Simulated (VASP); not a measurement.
## KCeS2: gap on the k-mesh against volume scale, fitted and tested on a withheld row

System: KCeS2, 1 K, 1 Ce and 2 S in the cell, space group R-3m. From the study “KCeS2: structure and properties in VASP”.

Method: PBEsol, DFT+U (Ce f 6 eV), spin-polarised from a ferromagnetic start; plane waves and PAW (K_sv, Ce, S) (VASP 6.6.1). Settings shared by all rows: PAW datasets (K_sv, Ce, S), PAW release PBE 64, 7×7×7 k-mesh, ENCUT 400 eV, ISMEAR 0, SIGMA 0.05 eV, starting moments -0 0.992 -0.01 -0.01 μB. The run is spin-polarised, with a total moment of 1.00 μB a cell. Spin-orbit coupling is left out, and with elements this heavy it would split and shift bands near the edges, and it can change the kind of a small gap. Only the typed magnetic starts were tried, so the magnetic ground state may differ and with it the other results. No search among competing phases was made, and a listed structure need not be the one stable at ambient conditions. All values are for a static lattice at zero temperature.

Results; the value marked ? is withheld:

| volume scale | gap on the k-mesh (eV) |
| --- | --- |
| 0.94 | 2.2223 |
| 0.96 | 2.2482 |
| 0.98 | 2.2709 |
| 1 | 2.2907 |
| 1.02 | 2.3079 |
| 1.04 | 2.3224 |
| 1.06 | ? |

Q: Fit the rows given and predict the gap on the k-mesh at volume scale = 1.06.

**Law.** While the same band edges bound the gap, it moves smoothly with the deformation; a parabola in u = ln(V/1) holds the slope and its change. In symbols, E_g = c0 + c1 u + c2 u², with gap on the k-mesh in eV.

**Fit.** Least squares on 6 rows gives c0 = 2.29075, c1 = 0.922918 and c2 = -2.9576.

| volume scale | u | computed | fit | computed − fit |
| --- | --- | --- | --- | --- |
| 0.94 | -0.061875 | 2.2223 | 2.22232 | -0.00002 |
| 0.96 | -0.040822 | 2.2482 | 2.24815 | 0.00005 |
| 0.98 | -0.020203 | 2.2709 | 2.27090 | 0.00000 |
| 1 | 0 | 2.2907 | 2.29075 | -0.00005 |
| 1.02 | 0.019803 | 2.3079 | 2.30787 | 0.00003 |
| 1.04 | 0.039221 | 2.3224 | 2.32240 | 0.00000 |

The slope at u = 0 is 0.923 eV per unit of ln V, the volume deformation potential of the gap.

**Prediction.** At volume scale = 1.06, u = 0.058269, so the law predicts 2.33449 eV. The computed value is 2.3344 eV, 0.00009 below the prediction (under 0.1 % of it). The row lies beyond the fitted rows, so this is an extrapolation. The miss is 2.5 times the rms residual of the fit, 0.00003.

Measured cost of this study's runs, whether or not they are used above (VASP, SCF, PBEsol+U, spin-polarised, KCeS2, 4 atoms, k-mesh 7×7×7, cutoff 400 eV): 7 runs, 6.2 to 9.1 min each, on 8 MPI ranks of Intel Xeon Platinum 8259CL at 2.50GHz (Skylake/Cascade Lake), shared host.

[Hosts, paths, dates, database ids (printed as entryN), source tags and the programs' standing remarks are cut or masked in the printed files.]

[A measured line is paired with the nearest computed mode of its activity, which favours agreement.]

[In band tables of VASP the shares of atoms and orbitals are scaled to a sum of 1 inside the atoms' spheres.]
